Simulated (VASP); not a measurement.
# CaMgCr4: convergence with the SCF solver and precision settings, part 4 of 5

Aim: find what the SCF solver and precision settings change for CaMgCr4, and what they cost. The series runs use LDA, on a cell relaxed with PBE. The cell is invented: it takes the structure of a Materials Project entry for CaMgNi4 (space group 216 there), with some of its atoms replaced by other elements, volume scaled by an estimate. It may not be a known or stable phase.

VASP 6.6.1, plane waves and PAW; the level of theory is named at each step.

Still holding for the runs below: The k-mesh is coarse for a metal.

So far. Step 6 (SCF solver: ALGO = VeryFast): Against the first of the series the energy stays within 0.01 meV an atom; the pressure moves by -0.01 GPa, after 32 cycles in 3 min. Step 7 (SCF solver: ALGO = All): Against the first of the series the energy stays within 0.01 meV an atom and the pressure within 0.01 GPa, after 30 cycles in 2.2 min.

## 9. SCF solver: AMIX = 0.1, BMIX = 0.01

Level of this step: LDA, spin-polarised from a ferromagnetic start; plane waves and PAW (Cr_pv, Ca_sv, Mg); invented cell (VASP).

Contents of INCAR:

```
SYSTEM = CaMgCr4
PREC = Accurate
ENCUT = 400
EDIFF = 1E-06
NELM = 100
ISMEAR = -1
SIGMA = 0.05
LREAL = .FALSE.
ALGO = Normal
GGA = CA
NBANDS = 40
ISPIN = 2
MAGMOM = 3 3 3 3 0 0
LMAXMIX = 4
LORBIT = 11
LWAVE = .FALSE.
LCHARG = .FALSE.
KPAR = 2
ISIF = 2
AMIX = 0.1
BMIX = 0.01
```

Contents of POSCAR:

```
CaMgCr4
1.0
    0.0000000000      3.5872913546      3.5872913546
    3.5872913546      0.0000000000      3.5872913546
    3.5872913546      3.5872913546      0.0000000000
Cr Ca Mg
4 1 1
Direct
    0.6281478575      0.1239507142      0.1239507142
    0.1239507142      0.1239507142      0.1239507142
    0.1239507142      0.1239507142      0.6281478575
    0.1239507142      0.6281478575      0.1239507142
    0.5000000000      0.5000000000      0.5000000000
    0.7500000000      0.7500000000      0.7500000000
```

Contents of KPOINTS:

```
Automatic mesh
0
Gamma
6 6 6
0 0 0
```

PAW data sets: Cr_pv, Ca_sv and Mg (PBE family, release 64).

On the command line:

```console
> mpirun -np 2 vasp_std
```

The log of the run:

```text
[... set-up lines as in an earlier step ...]
 entering main loop
       N       E                     dE             d eps       ncg     rms          rms(c)
[... 5 cycles as in an earlier step ...]
DAV:   6    -0.431909745991E+02    0.46455E+01   -0.19638E+01  3368   0.217E+01    0.191E+01
DAV:   7    -0.427454441478E+02    0.44553E+00   -0.64921E+00  3440   0.137E+01    0.964E+00
DAV:   8    -0.427099839436E+02    0.35460E-01   -0.20623E+00  2992   0.869E+00    0.353E+00
DAV:   9    -0.426374004797E+02    0.72583E-01   -0.61934E-01  3512   0.314E+00    0.197E+00
[...]
DAV:  17    -0.426302563621E+02   -0.46606E-05   -0.35673E-05  3184   0.366E-02    0.153E-02
DAV:  18    -0.426302580319E+02   -0.16698E-05   -0.49248E-06  2728   0.113E-02    0.839E-03
DAV:  19    -0.426302582454E+02   -0.21350E-06   -0.66883E-07  1344   0.459E-03
   1 F= -.42630258E+02 E0= -.42586172E+02  d E =-.881728E-01  mag=     0.0001
```

Wall time 90 s (2 MPI ranks of Intel Xeon Platinum 8488C (Sapphire Rapids), shared host); peak memory 0.43 GiB; 2.9 min of CPU time.

OUTCAR, selected parts (step 9):

```text
  Total       -5.0176987     -5.0176987     -5.0176987     -0.0000000     -0.0000000      0.0000000
  in kB      -87.0733415    -87.0733415    -87.0733415     -0.0000000     -0.0000000      0.0000000
  external PRESSURE =     -87.0733415 kB  Pullay stress =       0.0000000 kB

 POSITION                                       TOTAL-FORCE (eV/Angst)
 -----------------------------------------------------------------------------------
      0.88929      2.69800      2.69800         0.054381     -0.054381     -0.054381
      0.88929      0.88929      0.88929         0.054381      0.054381      0.054381
      2.69800      2.69800      0.88929        -0.054381     -0.054381      0.054381
      2.69800      0.88929      2.69800        -0.054381      0.054381     -0.054381
      3.58729      3.58729      3.58729         0.000000      0.000000      0.000000
      5.38094      5.38094      5.38094         0.000000      0.000000      0.000000
 -----------------------------------------------------------------------------------
    total drift:                               -0.000000     -0.000000     -0.000000

  FREE ENERGIE OF THE ION-ELECTRON SYSTEM (eV)
  ---------------------------------------------------
  free  energy   TOTEN  =       -42.6302582454 eV

  energy  without entropy=      -42.5420854572  energy(sigma->0) =      -42.58617185

 magnetization (x)
# of ion       s       p       d       tot
------------------------------------------
    1       -0.000  -0.000  -0.001  -0.001
    2       -0.000  -0.000  -0.001  -0.001
    3       -0.000  -0.000  -0.001  -0.001
    4       -0.000  -0.000  -0.001  -0.001
    5        0.000  -0.000  -0.000  -0.000
    6        0.000  -0.000  -0.000  -0.000
--------------------------------------------------
tot         -0.000  -0.000  -0.002  -0.003

[... 2 parts as in an earlier step ...]

[... 1 further part left out ...]
[key lines of the parts left out:]
E-fermi :   6.4385
```

Against the first of the series the energy stays within 0.01 meV an atom; the pressure moves by -0.02 GPa, after 19 cycles in 90 s.

## 10. SCF solver: AMIX = 0.8

Edit INCAR of step 9 so:

```diff
@@ -19,3 +19,2 @@
 ISIF = 2
-AMIX = 0.1
-BMIX = 0.01
+AMIX = 0.8
```

POSCAR is that of step 9.

KPOINTS is that of step 9.

On the command line:

```console
> mpirun -np 2 vasp_std
```

The log of the run:

```text
[... set-up lines as in an earlier step ...]
 entering main loop
       N       E                     dE             d eps       ncg     rms          rms(c)
[... 5 cycles as in an earlier step ...]
DAV:   6    -0.967079953427E+02   -0.48871E+02   -0.62205E+02  2976   0.139E+02    0.789E+01
DAV:   7    -0.407773290362E+02    0.55931E+02   -0.23232E+02  2888   0.817E+01    0.290E+01
DAV:   8    -0.419728721508E+02   -0.11955E+01   -0.18785E+01  3624   0.212E+01    0.104E+01
DAV:   9    -0.424949162546E+02   -0.52204E+00   -0.15286E+00  3544   0.600E+00    0.807E+00
[...]
DAV:  19    -0.426302538121E+02   -0.37721E-04   -0.10277E-04  3104   0.437E-02    0.182E-02
DAV:  20    -0.426302578098E+02   -0.39977E-05   -0.17613E-05  3064   0.171E-02    0.748E-03
DAV:  21    -0.426302582730E+02   -0.46323E-06   -0.11201E-06  1560   0.644E-03
   1 F= -.42630258E+02 E0= -.42586171E+02  d E =-.881748E-01  mag=     0.0011
```

Run time: 83 s. Hardware: 2 MPI ranks; peak memory 0.44 GiB; 2.7 min of CPU time.

OUTCAR, selected parts (step 10):

```text
  Total       -4.9971900     -4.9971900     -4.9971900      0.0000000     -0.0000000      0.0000000
  in kB      -86.7174496    -86.7174496    -86.7174496      0.0000000     -0.0000000      0.0000000
  external PRESSURE =     -86.7174496 kB  Pullay stress =       0.0000000 kB

 POSITION                                       TOTAL-FORCE (eV/Angst)
 -----------------------------------------------------------------------------------
      0.88929      2.69800      2.69800         0.054305     -0.054305     -0.054305
      0.88929      0.88929      0.88929         0.054305      0.054305      0.054305
      2.69800      2.69800      0.88929        -0.054305     -0.054305      0.054305
      2.69800      0.88929      2.69800        -0.054305      0.054305     -0.054305
      3.58729      3.58729      3.58729        -0.000000     -0.000000     -0.000000
      5.38094      5.38094      5.38094        -0.000000     -0.000000     -0.000000
 -----------------------------------------------------------------------------------
    total drift:                               -0.000000     -0.000000     -0.000000

  FREE ENERGIE OF THE ION-ELECTRON SYSTEM (eV)
  ---------------------------------------------------
  free  energy   TOTEN  =       -42.6302582730 eV

  energy  without entropy=      -42.5420834858  energy(sigma->0) =      -42.58617088

 magnetization (x)
# of ion       s       p       d       tot
------------------------------------------
    1        0.000   0.000   0.000   0.000
    2        0.000   0.000   0.000   0.000
    3        0.000   0.000   0.000   0.000
    4        0.000   0.000   0.000   0.000
    5       -0.000   0.000  -0.000  -0.000
    6       -0.000  -0.000   0.000  -0.000
--------------------------------------------------
tot          0.000   0.000   0.000   0.000

[... 2 parts as in an earlier step ...]

[... 1 further part left out ...]
[key lines of the parts left out:]
E-fermi :   6.4385
```

Against the first of the series the energy stays within 0.01 meV an atom; the pressure moves by +0.02 GPa, after 21 cycles in 83 s.

## 11. SCF solver: IMIX = 1, AMIX = 0.2

Edit INCAR of step 10 so:

```diff
@@ -19,2 +19,3 @@
 ISIF = 2
-AMIX = 0.8
+IMIX = 1
+AMIX = 0.2
```

POSCAR is that of step 10.

KPOINTS is that of step 10.

On the command line:

```console
> mpirun -np 2 vasp_std
```

The log of the run:

```text
[... set-up lines as in an earlier step ...]
 entering main loop
       N       E                     dE             d eps       ncg     rms          rms(c)
[... 5 cycles as in an earlier step ...]
DAV:   6    -0.423912523234E+02    0.54453E+01   -0.48921E+01  3344   0.369E+01    0.101E+01
DAV:   7    -0.426416786891E+02   -0.25043E+00   -0.16699E+00  3264   0.648E+00    0.698E+00
DAV:   8    -0.426475875743E+02   -0.59089E-02   -0.20582E-01  3232   0.207E+00    0.514E+00
DAV:   9    -0.426451982824E+02    0.23893E-02   -0.11928E-01  3376   0.153E+00    0.373E+00
[...]
DAV:  39    -0.426302536642E+02   -0.15845E-05   -0.46147E-07  1368   0.246E-03    0.125E-02
DAV:  40    -0.426302548473E+02   -0.11831E-05   -0.39428E-07  1360   0.221E-03    0.107E-02
DAV:  41    -0.426302557299E+02   -0.88261E-06   -0.29299E-07  1312   0.199E-03
   1 F= -.42630256E+02 E0= -.42586169E+02  d E =-.881728E-01  mag=     0.0148
```

Wall time 3.4 min (2 MPI ranks); peak memory 0.4 GiB; 5.9 min of CPU time.

From OUTCAR (step 11):

```text
  Total       -5.0109777     -5.0109777     -5.0109777     -0.0000000      0.0000000     -0.0000000
  in kB      -86.9567106    -86.9567106    -86.9567106     -0.0000000      0.0000000     -0.0000000
  external PRESSURE =     -86.9567106 kB  Pullay stress =       0.0000000 kB

 POSITION                                       TOTAL-FORCE (eV/Angst)
 -----------------------------------------------------------------------------------
      0.88929      2.69800      2.69800         0.054362     -0.054362     -0.054362
      0.88929      0.88929      0.88929         0.054362      0.054362      0.054362
      2.69800      2.69800      0.88929        -0.054362     -0.054362      0.054362
      2.69800      0.88929      2.69800        -0.054362      0.054362     -0.054362
      3.58729      3.58729      3.58729        -0.000000     -0.000000     -0.000000
      5.38094      5.38094      5.38094        -0.000000     -0.000000     -0.000000
 -----------------------------------------------------------------------------------
    total drift:                               -0.000000     -0.000000     -0.000000

  FREE ENERGIE OF THE ION-ELECTRON SYSTEM (eV)
  ---------------------------------------------------
  free  energy   TOTEN  =       -42.6302557299 eV

  energy  without entropy=      -42.5420829311  energy(sigma->0) =      -42.58616933

 magnetization (x)
# of ion       s       p       d       tot
------------------------------------------
    1        0.000   0.000   0.003   0.003
    2        0.000   0.000   0.003   0.003
    3        0.000   0.000   0.003   0.003
    4        0.000   0.000   0.003   0.003
    5       -0.000   0.000   0.000   0.000
    6       -0.000  -0.000   0.000  -0.000
--------------------------------------------------
tot          0.000   0.001   0.011   0.012

[... 2 parts as in an earlier step ...]

[... 1 further part left out ...]
[key lines of the parts left out:]
E-fermi :   6.4386
```

Against the first of the series the energy stays within 0.01 meV an atom; the pressure moves by -0.01 GPa, after 41 cycles in 3.4 min.

## 12. The SCF solver series as a table

This step: convergence of LDA results with the solver; plane waves and PAW; invented cell (VASP 6.6.1).

Derived from the runs above.

Differences are taken from the run with ALGO = Normal. Results of the series, by row:

```
                setting         status  energy less the reference (meV/atom)  pressure (GPa)  largest force difference (meV/Å)  moment (μB)  SCF cycles  wall time (s)
          ALGO = Normal      converged                                     0           -8.69                                 0     0.004042          17             77
            ALGO = Fast      converged                               2.07e-4          -8.706                             0.019      2.23e-4          21            112
        ALGO = VeryFast      converged                               1.45e-4          -8.703                             0.029      2.55e-4          32          181.1
             ALGO = All      converged                              -3.02e-4           -8.69                              0.37     0.001749          30          129.1
          ALGO = Damped  not_converged                                     -               -                                 -      0.00766           -          246.1
AMIX = 0.1, BMIX = 0.01      converged                              -2.70e-4          -8.707                              0.04    -0.003962          19             90
             AMIX = 0.8      converged                              -1.08e-4          -8.672                             0.036      2.95e-4          21             83
   IMIX = 1, AMIX = 0.2      converged                               1.50e-4          -8.696                             0.021       0.0171          41          205.1
```

## 13. Precision settings: PREC = Low

This step: LDA, spin-polarised from a ferromagnetic start; plane waves and PAW (Cr_pv, Ca_sv, Mg); invented cell (VASP 6.6.1).

PREC sets the FFT grids, and LREAL, ADDGRID and LASPH trade speed for accuracy.

Edit INCAR of step 11 so:

```diff
@@ -1,3 +1,3 @@
 SYSTEM = CaMgCr4
-PREC = Accurate
+PREC = Low
 ENCUT = 400
@@ -19,3 +19 @@
 ISIF = 2
-IMIX = 1
-AMIX = 0.2
```

POSCAR is that of step 11.

KPOINTS is that of step 11.

On the command line:

```console
> mpirun -np 2 vasp_std
```

The log of the run:

```text
[... set-up lines as in an earlier step ...]
 entering main loop
       N       E                     dE             d eps       ncg     rms          rms(c)
DAV:   1     0.655922862864E+03    0.65592E+03   -0.29200E+04  2600   0.139E+03
DAV:   2    -0.814818892380E+01   -0.66407E+03   -0.64534E+03  2576   0.476E+02
DAV:   3    -0.460406697341E+02   -0.37892E+02   -0.36282E+02  4088   0.118E+02
DAV:   4    -0.477926547565E+02   -0.17520E+01   -0.17423E+01  3808   0.187E+01
DAV:   5    -0.478392957229E+02   -0.46641E-01   -0.46628E-01  3680   0.277E+00    0.340E+01
DAV:   6    -0.480524919052E+02   -0.21320E+00   -0.18038E+02  3296   0.733E+01    0.185E+01
DAV:   7    -0.427738165306E+02    0.52787E+01   -0.33118E+01  3056   0.353E+01    0.495E+00
DAV:   8    -0.426706094549E+02    0.10321E+00   -0.14804E+00  3392   0.533E+00    0.274E+00
DAV:   9    -0.426306511693E+02    0.39958E-01   -0.35965E-01  3560   0.302E+00    0.138E+00
DAV:  10    -0.426318253893E+02   -0.11742E-02   -0.22560E-02  3472   0.774E-01    0.737E-01
DAV:  11    -0.426334215181E+02   -0.15961E-02   -0.59591E-03  3360   0.390E-01    0.203E-01
DAV:  12    -0.426339415584E+02   -0.52004E-03   -0.79650E-04  3424   0.190E-01    0.108E-01
DAV:  13    -0.426341450155E+02   -0.20346E-03   -0.16274E-04  3544   0.641E-02    0.712E-02
DAV:  14    -0.426342141400E+02   -0.69124E-04   -0.54258E-05  3368   0.365E-02    0.399E-02
DAV:  15    -0.426342454186E+02   -0.31279E-04   -0.40828E-05  3120   0.272E-02    0.165E-02
DAV:  16    -0.426342509978E+02   -0.55792E-05   -0.88296E-06  2904   0.135E-02    0.527E-03
DAV:  17    -0.426342514327E+02   -0.43492E-06   -0.65352E-07  1376   0.484E-03
   1 F= -.42634251E+02 E0= -.42590159E+02  d E =-.881843E-01  mag=     0.0013
```

Wall time 50 s (2 MPI ranks); peak memory 0.31 GiB; 96 s of CPU time.

Parts of OUTCAR (step 13):

```text
   NELECT =      60.0000    total number of electrons

 E-fermi :   6.4386

 spin component 1
 k-point     1 :       0.0000    0.0000    0.0000
  band No.  band energies     occupation
    ...
     22       4.4921      1.00000
     23       4.4921      1.00000
     24       4.4922      1.00000
     25       5.1213      1.00000
     26       5.1213      1.00000
     27       7.4936      0.00000
     28       7.4936      0.00000
     29       7.4936      0.00000
     30       7.5776      0.00000
     31       7.5777      0.00000
    ...

 k-point     2 :       0.1667    0.0000    0.0000
  band No.  band energies     occupation
    ...
     22       4.4103      1.00000
     23       4.6388      1.00000
     24       4.6389      1.00000
     25       5.1958      1.00000
     26       5.1959      1.00000
     27       6.8692      0.00018
     28       6.9671      0.00003
     29       6.9671      0.00003
     30       7.2571      0.00000
     31       7.2572      0.00000
    ...

  Total       -5.0078612     -5.0078612     -5.0078612      0.0000000     -0.0000000      0.0000000
  in kB      -86.9026300    -86.9026300    -86.9026300      0.0000000     -0.0000000      0.0000000
  external PRESSURE =     -86.9026300 kB  Pullay stress =       0.0000000 kB

 POSITION                                       TOTAL-FORCE (eV/Angst)
 -----------------------------------------------------------------------------------
      0.88929      2.69800      2.69800         0.058138     -0.058138     -0.058138
      0.88929      0.88929      0.88929         0.058138      0.058138      0.058138
      2.69800      2.69800      0.88929        -0.058138     -0.058138      0.058138
      2.69800      0.88929      2.69800        -0.058138      0.058138     -0.058138
      3.58729      3.58729      3.58729        -0.000000      0.000000     -0.000000
      5.38094      5.38094      5.38094        -0.000000      0.000000     -0.000000
 -----------------------------------------------------------------------------------
    total drift:                               -0.000081     -0.000081     -0.000125

  FREE ENERGIE OF THE ION-ELECTRON SYSTEM (eV)
  ---------------------------------------------------
  free  energy   TOTEN  =       -42.6342514327 eV

  energy  without entropy=      -42.5460671546  energy(sigma->0) =      -42.59015929

[... 8 parts as in an earlier step ...]

[... 15 further parts left out ...]
```

This step gave:

```
SCF cycles                                        : 17
pressure                                          : -8.690 GPa
moment of the cell, from the last line of the log : 0 μB
```

The series starts at -7.0984 eV an atom and -8.69 GPa, after 17 cycles in 50 s.

## 14. Precision settings: PREC = Medium

Edit INCAR of step 13 so:

```diff
@@ -1,3 +1,3 @@
 SYSTEM = CaMgCr4
-PREC = Low
+PREC = Medium
 ENCUT = 400
```

POSCAR is that of step 13.

KPOINTS is that of step 13.

On the command line:

```console
> mpirun -np 2 vasp_std
```

The log of the run:

```text
[... set-up lines as in an earlier step ...]
 entering main loop
       N       E                     dE             d eps       ncg     rms          rms(c)
DAV:   1     0.655926747412E+03    0.65593E+03   -0.29200E+04  2600   0.139E+03
DAV:   2    -0.814475060306E+01   -0.66407E+03   -0.64534E+03  2576   0.476E+02
DAV:   3    -0.460373809974E+02   -0.37893E+02   -0.36282E+02  4088   0.118E+02
DAV:   4    -0.477894368165E+02   -0.17521E+01   -0.17423E+01  3808   0.187E+01
[...]
DAV:  15    -0.426297630287E+02   -0.31227E-04   -0.40782E-05  3144   0.272E-02    0.165E-02
DAV:  16    -0.426297685957E+02   -0.55670E-05   -0.88031E-06  2904   0.135E-02    0.527E-03
DAV:  17    -0.426297690310E+02   -0.43527E-06   -0.65493E-07  1376   0.484E-03
   1 F= -.42629769E+02 E0= -.42585681E+02  d E =-.881751E-01  mag=     0.0013
```

Run time: 50 s. Hardware: 2 MPI ranks; peak memory 0.33 GiB; 98 s of CPU time.

From OUTCAR (step 14):

```text
  Total       -4.9950078     -4.9950078     -4.9950078      0.0000000      0.0000000      0.0000000
  in kB      -86.6795818    -86.6795818    -86.6795818      0.0000000      0.0000000      0.0000000
  external PRESSURE =     -86.6795818 kB  Pullay stress =       0.0000000 kB

 POSITION                                       TOTAL-FORCE (eV/Angst)
 -----------------------------------------------------------------------------------
      0.88929      2.69800      2.69800         0.053156     -0.053156     -0.053156
      0.88929      0.88929      0.88929         0.053156      0.053156      0.053156
      2.69800      2.69800      0.88929        -0.053156     -0.053156      0.053156
      2.69800      0.88929      2.69800        -0.053156      0.053156     -0.053156
      3.58729      3.58729      3.58729        -0.000000     -0.000000     -0.000000
      5.38094      5.38094      5.38094        -0.000000     -0.000000      0.000000
 -----------------------------------------------------------------------------------
    total drift:                               -0.000004     -0.000004      0.000000

  FREE ENERGIE OF THE ION-ELECTRON SYSTEM (eV)
  ---------------------------------------------------
  free  energy   TOTEN  =       -42.6297690310 eV

  energy  without entropy=      -42.5415939282  energy(sigma->0) =      -42.58568148

[... 3 parts as in an earlier step ...]

[... 1 further part left out ...]
[key lines of the parts left out:]
E-fermi :   6.4386
```

Against the first of the series the energy moves by +0.75 meV an atom and the pressure by +0.02 GPa, after 17 cycles in 50 s.

(Part 4 of 5 ends here.)

[Lines on the potential files, build, host, timing and source positions are cut from VASP's logs without a mark.]

[Logs are printed without paths, hosts, clocks, repeated set-up lines and the standing remarks that a program may print on its own settings, such as how far it seeks lower states.]

[Hosts, paths, dates, database ids (printed as entryN), source tags and the programs' standing remarks are cut or masked in the printed files.]

[A measured line is paired with the nearest computed mode of its activity, which favours agreement.]

[In band tables of VASP the shares of atoms and orbitals are scaled to a sum of 1 inside the atoms' spheres.]
